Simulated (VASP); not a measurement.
# Ir3Os in VASP: notebook

The runs below take Ir3Os through single point, with PBEsol.

Program: VASP 6.6.1. These are calculated values, not measurements. Logs are shortened: lines on timing, memory, paths and dates and some standing lists are left out, and cuts for length are marked.

### 1 The cell of the first run

The structure is cubic, space group Pm-3m (No. 221). Conventional cell: a = 3.848 Å, b = 3.848 Å, c = 3.848 Å, α = 90.00°, β = 90.00°, γ = 90.00°. Within 3.6 Å of Os (site symmetry m-3m) lie 12 Ir at 2.72 Å. Ir (site symmetry 4/mmm) has 4 Os at 2.72 Å and 8 Ir at 2.72 Å within 3.6 Å.

### 2 Single point, PBEsol

Contents of INCAR:

```
ALGO     = Normal         # electronic algorithm
EDIFF    = 1E-6           # SCF threshold, eV
ENCUT    = 600            # plane-wave cutoff, eV
GGA      = PS             # functional
GGA_COMPAT= False        
ISIF     = 2              # what is computed and relaxed
ISMEAR   = -1             # smearing method
LASPH    = True           # aspherical terms in the spheres
LCHARG   = True           # write CHGCAR
LELF     = True           # ELF
LREAL    = False          # projectors in reciprocal space
LVHAR    = True         
LWAVE    = False          # write WAVECAR
NBANDS   = 26             # bands
NELM     = 120            # most SCF steps
PREC     = Accurate       # precision mode
SIGMA    = 0.1            # smearing width, eV
```

Contents of KPOINTS:

```
k-points
0
Gamma
  9 9 9
```

Contents of POSCAR:

```
Ir3Os
1.0
    3.8480740000      0.0000000000      0.0000000000
    0.0000000000      3.8480740000      0.0000000000
    0.0000000000      0.0000000000      3.8480740000
Os Ir
1 3
Direct
    0.0000000000      0.0000000000      0.0000000000
    0.0000000000      0.5000000000      0.5000000000
    0.5000000000      0.5000000000      0.0000000000
    0.5000000000      0.0000000000      0.5000000000
```

Potentials or basis: VASP PAW PBE potentials, release 64 (Os, Ir).

Launch:

```bash
$ cat potpaw_PBE.64/Os/POTCAR potpaw_PBE.64/Ir/POTCAR > POTCAR
$ mpirun -np 1 vasp_std > vasp.out
```

OUTCAR:

```text
EDIFF = 1E-6
   ENCUT = 600
   GGA = PS
   ISIF = 2
   ISMEAR = -1
   LASPH = True
   LREAL = False
   NELM = 120
   PREC = Accurate

 ion  position               nearest neighbor table
   1  0.000  0.000  0.000-   2 2.72   3 2.72   4 2.72   2 2.72   4 2.72   2 2.72   3 2.72   2 2.72
                             3 2.72   4 2.72   4 2.72   3 2.72
   2  0.000  0.500  0.500-   1 2.72   3 2.72   4 2.72   1 2.72   3 2.72   1 2.72   4 2.72   1 2.72
                             3 2.72   4 2.72   3 2.72   4 2.72
   3  0.500  0.500  0.000-   1 2.72   2 2.72   4 2.72   2 2.72   4 2.72   1 2.72   4 2.72   4 2.72
                             1 2.72   2 2.72   2 2.72   1 2.72
   4  0.500  0.000  0.500-   1 2.72   2 2.72   3 2.72   1 2.72   3 2.72   2 2.72   3 2.72   3 2.72
                             1 2.72   2 2.72   1 2.72   2 2.72

  LATTYP: Found a simple cubic cell.
 ALAT       =     3.8480740000

  Lattice vectors:

 A1 = (   3.8480740000,   0.0000000000,   0.0000000000)
 A2 = (   0.0000000000,   3.8480740000,   0.0000000000)
 A3 = (   0.0000000000,   0.0000000000,   3.8480740000)

Analysis of symmetry for initial positions (statically):
=====================================================================
 Subroutine PRICEL returns:
 Original cell was already a primitive cell.

 Routine SETGRP: Setting up the symmetry group for a
 simple cubic supercell.

 Subroutine GETGRP returns: Found 48 space group operations
 (whereof 48 operations were pure point group operations)
 out of a pool of 48 trial point group operations.

The static configuration has the point symmetry O_h .

Analysis of symmetry for dynamics (positions and initial velocities):
=====================================================================
 Subroutine PRICEL returns:
 Original cell was already a primitive cell.

 Routine SETGRP: Setting up the symmetry group for a
 simple cubic supercell.

 Subroutine GETGRP returns: Found 48 space group operations
 (whereof 48 operations were pure point group operations)
 out of a pool of 48 trial point group operations.

The dynamic configuration has the point symmetry O_h .

 Subroutine INISYM returns: Found 48 space group operations
 (whereof 48 operations are pure point group operations),
 and found     1 'primitive' translations

----------------------------------------------------------------------------------------

                                     Primitive cell

  volume of cell :      56.9810

  direct lattice vectors                    reciprocal lattice vectors
     3.848074000  0.000000000  0.000000000     0.259870262  0.000000000  0.000000000
     0.000000000  3.848074000  0.000000000     0.000000000  0.259870262  0.000000000
     0.000000000  0.000000000  3.848074000     0.000000000  0.000000000  0.259870262

  length of vectors
     3.848074000  3.848074000  3.848074000     0.259870262  0.259870262  0.259870262

  position of ions in fractional coordinates (direct lattice)
     0.000000000  0.000000000  0.000000000
     0.000000000  0.500000000  0.500000000
     0.500000000  0.500000000  0.000000000
     0.500000000  0.000000000  0.500000000

  ion indices of the primitive-cell ions
   primitive index   ion index
                 1           1
                 2           2
                 3           3
                 4           4

----------------------------------------------------------------------------------------

 KPOINTS: k-points

Automatic generation of k-mesh.
 Grid dimensions read from file:
 generate k-points for:    9    9    9

 Generating k-lattice:

  Cartesian coordinates                     Fractional coordinates (reciprocal lattice)
     0.028874474  0.000000000  0.000000000     0.111111111  0.000000000  0.000000000
     0.000000000  0.028874474  0.000000000     0.000000000  0.111111111  0.000000000
     0.000000000  0.000000000  0.028874474     0.000000000  0.000000000  0.111111111

  Length of vectors
     0.028874474  0.028874474  0.028874474

  Shift w.r.t. Gamma in fractional coordinates (k-lattice)
     0.000000000  0.000000000  0.000000000

 Subroutine IBZKPT returns following result:
 ===========================================

 Found     35 irreducible k-points:

 Following reciprocal coordinates:
            Coordinates               Weight
  0.000000  0.000000  0.000000      1.000000
  0.111111  0.000000  0.000000      6.000000
  0.222222  0.000000  0.000000      6.000000
  0.333333  0.000000  0.000000      6.000000
  0.444444  0.000000  0.000000      6.000000
  0.111111  0.111111  0.000000     12.000000
[... 16 lines left out ...]
  0.333333  0.333333  0.111111     24.000000
  0.444444  0.333333  0.111111     48.000000
 [... further k-points ...]
   k-points           NKPTS =     35   k-points in BZ     NKDIM =     35   number of bands    NBANDS=     26
   number of dos      NEDOS =    301   number of ions     NIONS =      4
   total plane-waves  NPLWV =  32768
   dimension x,y,z NGX =    32 NGY =   32 NGZ =   32
   dimension x,y,z NGXF=    64 NGYF=   64 NGZF=   64
   ions per type =               1   3
   NGX,Y,Z   is equivalent  to a cutoff of  13.82, 13.82, 13.82 a.u.
   NGXF,Y,Z  is equivalent  to a cutoff of  27.65, 27.65, 27.65 a.u.
 SYSTEM =  unknown system
   PREC   = accura    normal or accurate (medium, high low for compatibility)
   ISTART =      0    job   : 0-new  1-cont  2-samecut
   ICHARG =      2    charge: 1-file 2-atom 10-const
   ISPIN  =      1    spin polarized calculation?
   LNONCOLLINEAR =      F non collinear calculations
   LSORBIT =      F    spin-orbit coupling
   LASPH  =      T    aspherical Exc in radial PAW
   ENCUT  =  600.0 eV  44.10 Ry    6.64 a.u.   7.69  7.69  7.69*2*pi/ulx,y,z
   NELM   =    120;   NELMIN=  2; NELMDL= -5     # of ELM steps
   EDIFF  = 0.1E-05   stopping-criterion for ELM
   LREAL  =      F    real-space projection
   EDIFFG = 0.1E-04   stopping-criterion for IOM
   NSW    =      0    number of steps for IOM
   IBRION =     -1    ionic relax: 0-MD 1-quasi-New 2-CG
   NFREE  =      0    steps in history (QN), initial steepest desc. (CG)
   ISIF   =      2    stress and relaxation
   ISYM   =      2    0-nonsym 1-usesym 2-fastsym
   POTIM  = 0.5000    time-step for ionic-motion
   TEBEG  =    0.0;   TEEND  =   0.0 temperature during run
   PSTRESS=    0.0 pullay stress
   NELECT =      35.0000    total number of electrons
   NUPDOWN=      -1.0000    fix difference up-down
   EMIN   =  10.00;   EMAX   =-10.00  energy-range for DOS
   EFERMI =   0.00;   METHOD = LEGACY
   ISMEAR =    -1;   SIGMA  =   0.10  broadening in eV -4-tet -1-fermi 0-gaus
   EFERMI_NEDOS =   21; number of points for ismear=-14 and -15
   IALGO  =     38    algorithm
   IMIX   =      4    mixing-type and parameters
     AMIX     =   0.40;   BMIX     =  1.00
     AMIX_MAG =   1.60;   BMIX_MAG =  1.00
  volume/ion in A,a.u.               =      14.25        96.13
  Fermi-wavevector in a.u.,A,eV,Ry     =   1.391620  2.629781 26.349140  1.936607
  Thomas-Fermi vector in A             =   2.515442
   LORBIT       =      0    0 simple, 1 ext, 2 COOP (PROOUT), +10 PAW based schemes
   GGA     = PS    functional components
   LHFCALC =     F    Hartree Fock is set to
   AEXX    =    0.0000 exact exchange contribution
   IVDW    =     0    specifies the selected vdW correction
   LEPSILON=     F    determine dielectric tensor
   LRPA    =     F    only Hartree local field effects (RPA)
 non-spin polarized calculation
  energy-cutoff  :      600.00
  volume of cell :       56.98
 maximum number of plane-waves:      1935
 NGX is ok and might be reduce to    32
   NGX = 15   NGY = 15   NGZ = 15

 number of electron      35.0000005 magnetization

 Free energy of the ion-electron system (eV)
  ---------------------------------------------------
  ext. energy  EPLUGINS =         0.00000000
  ---------------------------------------------------
  free energy    TOTEN  =       -41.63517348 eV

  energy without entropy =      -41.52326095  energy(sigma->0) =      -41.57921721

 E-fermi :   9.8444     XC(G=0): -14.0591

 val. band max:        9.8438969327   @ k =   0.2222   0.0000   0.0000
 cond. band min:       9.8496683364   @ k =   0.3333   0.2222   0.0000
 fundamental gap:      0.0057714038
 Fermi energy:         9.8444417865

 k-point     1 :       0.0000    0.0000    0.0000
  band No.  band energies     occupation
      1      -1.1955      2.00000
      2       2.0204      2.00000
      3       2.0740      2.00000
      4       2.0740      2.00000
      5       2.6529      2.00000
      6       2.6529      2.00000
[... 18 lines left out ...]
     25      20.4596      0.00000
     26      20.4621      0.00000

 k-point     2 :       0.1111    0.0000    0.0000
  band No.  band energies     occupation
      1      -1.0113      2.00000
      2       2.1237      2.00000
      3       2.1909      2.00000
      4       2.2206      2.00000
      5       2.7338      2.00000
      6       2.7797      2.00000
[... 18 lines left out ...]
     25      19.6296      0.00000
     26      20.0402      0.00000

 k-point     3 :       0.2222    0.0000    0.0000
  band No.  band energies     occupation
      1      -0.4751      2.00000
      2       2.3225      2.00000
      3       2.5777      2.00000
      4       2.6355      2.00000
      5       2.9719      2.00000
      6       3.1571      2.00000
[... 18 lines left out ...]
     25      18.7332      0.00000
     26      19.2587      0.00000

 k-point     4 :       0.3333    0.0000    0.0000
  band No.  band energies     occupation
      1       0.3541      2.00000
      2       2.4454      2.00000
      3       3.1233      2.00000
      4       3.2217      2.00000
      5       3.3527      2.00000
      6       3.7762      2.00000
[... 18 lines left out ...]
     25      18.1860      0.00000
     26      18.7659      0.00000

 k-point     5 :       0.4444    0.0000    0.0000
  band No.  band energies     occupation
      1       1.3325      2.00000
      2       2.1566      2.00000
      3       3.5755      2.00000
      4       3.7256      2.00000
      5       3.8384      2.00000
      6       4.4905      2.00000
[... 18 lines left out ...]
     25      18.3888      0.00000
     26      18.5476      0.00000

 k-point     6 :       0.1111    0.1111    0.0000
  band No.  band energies     occupation
      1      -0.8316      2.00000
      2       2.2512      2.00000
      3       2.2987      2.00000
      4       2.3301      2.00000
      5       2.8541      2.00000
      6       2.8615      2.00000
[... 427 lines left out ...]
 k-point    21 :       0.3333    0.2222    0.1111
  band No.  band energies     occupation
      1       1.0129      2.00000
      2       2.9824      2.00000
      3       3.3067      2.00000
      4       3.4214      2.00000
      5       3.9819      2.00000
      6       4.1779      2.00000
[... 18 lines left out ...]
     25      17.1055      0.00000
     26      19.0248      0.00000

 k-point    22 :       0.4444    0.2222    0.1111
  band No.  band energies     occupation
      1       1.8635      2.00000
      2       2.6400      2.00000
      3       3.8560      2.00000
      4       4.0346      2.00000
      5       4.3459      2.00000
      6       4.3936      2.00000
[... 18 lines left out ...]
     25      17.9391      0.00000
     26      18.5045      0.00000

 k-point    23 :       0.3333    0.3333    0.1111
  band No.  band energies     occupation
      1       1.5917      2.00000
      2       3.3670      2.00000
      3       3.3875      2.00000
      4       3.4802      2.00000
      5       4.5086      2.00000
      6       4.5970      2.00000
[... 18 lines left out ...]
     25      18.0558      0.00000
     26      20.2713      0.00000

 k-point    24 :       0.4444    0.3333    0.1111
  band No.  band energies     occupation
      1       2.2856      2.00000
      2       2.9612      2.00000
      3       3.6825      2.00000
      4       3.7445      2.00000
      5       4.7045      2.00000
      6       4.8460      2.00000
[... 18 lines left out ...]
     25      18.7798      0.00000
     26      19.4989      0.00000

 [... further k-points ...]

------------------------ aborting loop because EDIFF is reached ----------------------------------------

  FORCE on cell =-STRESS in cart. coord.  units (eV):
  Direction    XX          YY          ZZ          XY          YZ          ZX
  --------------------------------------------------------------------------------------
  -------------------------------------------------------------------------------------
  Total       -1.9768120     -1.9768120     -1.9768120      0.0000000      0.0000000     -0.0000000
  in kB      -55.5834769    -55.5834769    -55.5834769      0.0000000      0.0000000     -0.0000000
  external PRESSURE =     -55.5834769 kB  Pullay stress =       0.0000000 kB

 VOLUME and BASIS-vectors are now :
 -----------------------------------------------------------------------------
  energy-cutoff  :      600.00
  volume of cell :       56.98
      direct lattice vectors                 reciprocal lattice vectors
     3.848074000  0.000000000  0.000000000     0.259870262  0.000000000  0.000000000
     0.000000000  3.848074000  0.000000000     0.000000000  0.259870262  0.000000000
     0.000000000  0.000000000  3.848074000     0.000000000  0.000000000  0.259870262

 POSITION                                       TOTAL-FORCE (eV/Angst)
 -----------------------------------------------------------------------------------
      0.00000      0.00000      0.00000         0.000000      0.000000      0.000000
      0.00000      1.92404      1.92404         0.000000      0.000000      0.000000
      1.92404      1.92404      0.00000         0.000000      0.000000      0.000000
      1.92404      0.00000      1.92404         0.000000      0.000000      0.000000
 -----------------------------------------------------------------------------------
    total drift:                                0.000000     -0.000000     -0.000000

  FREE ENERGIE OF THE ION-ELECTRON SYSTEM (eV)
  ---------------------------------------------------
  free  energy   TOTEN  =       -41.6351734809 eV

  energy  without entropy=      -41.5232609483  energy(sigma->0) =      -41.57921721
```

It took 21 s on 1 thread of Intel Xeon 6975P-C (Granite Rapids), shared host; peak memory 0.21 GiB.

What came out:

```
Free energy            : -41.6352 eV
Pressure               : -5.6 GPa
Band gap on the k mesh : zero (an odd number of electrons rules out a gap without spin polarisation)
```

Caveat: the cell stands under tension; the PAW data sets were made with another functional, which shifts forces and pressure a little; spin-orbit coupling is left out, which moves the levels of the heavy elements.

### 3 Single point, PBEsol

Contents of INCAR:

```
SYSTEM = Ir3Os
PREC = Accurate
ENCUT = 600
EDIFF = 1E-6
ISMEAR = -1
SIGMA = 0.1
LREAL = .False.
LASPH = .True.
NELM = 120
ALGO = Normal
ISIF = 2
LWAVE = .False.
LCHARG = .False.
GGA = PS
NBANDS = 26
GGA_COMPAT = .False.
```

Contents of KPOINTS:

```
regular mesh
0
Gamma
  9 9 9
  0 0 0
```

Contents of POSCAR:

```
Ir3Os
1.0
    3.7711125200      0.0000000000      0.0000000000
    0.0000000000      3.7711125200      0.0000000000
    0.0000000000      0.0000000000      4.0067409413
Os Ir
1 3
Direct
    0.0000000000      0.0000000000      0.0000000000
    0.0000000000      0.5000000000      0.5000000000
    0.5000000000      0.5000000000      0.0000000000
    0.5000000000      0.0000000000      0.5000000000
```

Potentials or basis: VASP PAW PBE potentials, release 64 (Os, Ir).

Launch:

```bash
$ cat potpaw_PBE.64/Os/POTCAR potpaw_PBE.64/Ir/POTCAR > POTCAR
$ mpirun -np 1 vasp_std > vasp.out
```

Wall time 52 s (1 thread of Intel Xeon 6975P-C (Granite Rapids), shared host); peak memory 0.26 GiB.

Results (log left out):

```
Free energy            : -41.4639 eV
Pressure               : -4.7 GPa
Band gap on the k mesh : zero (an odd number of electrons rules out a gap without spin polarisation)
```

Stress tensor (GPa, compression positive):
```
  3.31   0.00   0.00
  0.00   3.31   0.00
  0.00   0.00 -20.66
```

Levels at points of the mesh, in eV from the Fermi level:
| k point | band 16 | band 17 | band 18 | band 19 | band 20 | band 21 |
| --- | --- | --- | --- | --- | --- | --- |
| (0.00, 0.00, 0.00) | 1.16 | 1.33 | 1.49 | 1.91 | 2.03 | 2.03 |

Caveat: the cell stands under tension; the PAW data sets were made with another functional, which shifts forces and pressure a little; spin-orbit coupling is left out, which moves the levels of the heavy elements.

### 4 Single point, PBEsol

Contents of INCAR:

```
PREC = Accurate
ENCUT = 600
EDIFF = 1E-6
ISMEAR = -1
SIGMA = 0.1
LREAL = False
LASPH = True
NELM = 120
ALGO = Normal
ISIF = 2
LWAVE = False
LCHARG = False
GGA = PS
NBANDS = 26
GGA_COMPAT = False
```

Contents of KPOINTS:

```
regular mesh
0
Gamma
  9 9 9
```

Contents of POSCAR:

```
Ir3Os
1.0
    3.7967663467      0.0000000000      0.0000000000
    0.0000000000      3.7967663467      0.0000000000
    0.0000000000      0.0000000000      3.9527787162
Os Ir
1 3
Direct
    0.0000000000      0.0000000000      0.0000000000
    0.0000000000      0.5000000000      0.5000000000
    0.5000000000      0.5000000000      0.0000000000
    0.5000000000      0.0000000000      0.5000000000
```

Launch:

```bash
$ cat potpaw_PBE.64/Os/POTCAR potpaw_PBE.64/Ir/POTCAR > POTCAR
$ mpirun -np 1 vasp_std > vasp.out
```

Wall time 52 s (1 thread of Intel Xeon 6975P-C (Granite Rapids), shared host); peak memory 0.26 GiB.

The run converged. Its results:

* Free energy: -41.5600 eV
* Pressure: -5.2 GPa
* Band gap on the k mesh: zero (an odd number of electrons rules out a gap without spin polarisation)

Stress tensor (GPa, compression positive):
```
  0.09   0.00   0.00
  0.00   0.09   0.00
  0.00   0.00 -15.75
```

Levels at points of the mesh, in eV from the Fermi level:
```csv
k point,band 14,band 15,band 16,band 17,band 18,band 19,band 20,band 21,band 22,band 23
"(0.00, 0.00, 0.00)",1.23,1.28,1.28,1.38,1.47,1.76,2.07,2.07,2.10,2.10
```

Caveat: the cell stands under tension; the PAW data sets were made with another functional, which shifts forces and pressure a little; spin-orbit coupling is left out, which moves the levels of the heavy elements.

### 5 Overview

| cell | gap on the mesh (eV) | pressure (GPa) |
| --- | --- | --- |
| a = 3.848 Å, 4 atoms | none | -5.6 |
| a = 3.771, b = 3.771, c = 4.007 Å, 4 atoms | none | -4.7 |
| a = 3.797, b = 3.797, c = 3.953 Å, 4 atoms | none | -5.2 |

Alike in all rows: task single point; level PBEsol; potentials or basis VASP PAW PBE potentials, release 64 (Os, Ir); no spin polarisation; k mesh 9 × 9 × 9; cutoff (eV) 600; smearing fermi-dirac 0.1 eV.

Caveats: the cell stands under tension; the PAW data sets were made with another functional, which shifts forces and pressure a little; spin-orbit coupling is left out, which moves the levels of the heavy elements.

Total energies depend on the potentials used, so only differences within one code and one set of settings carry meaning.
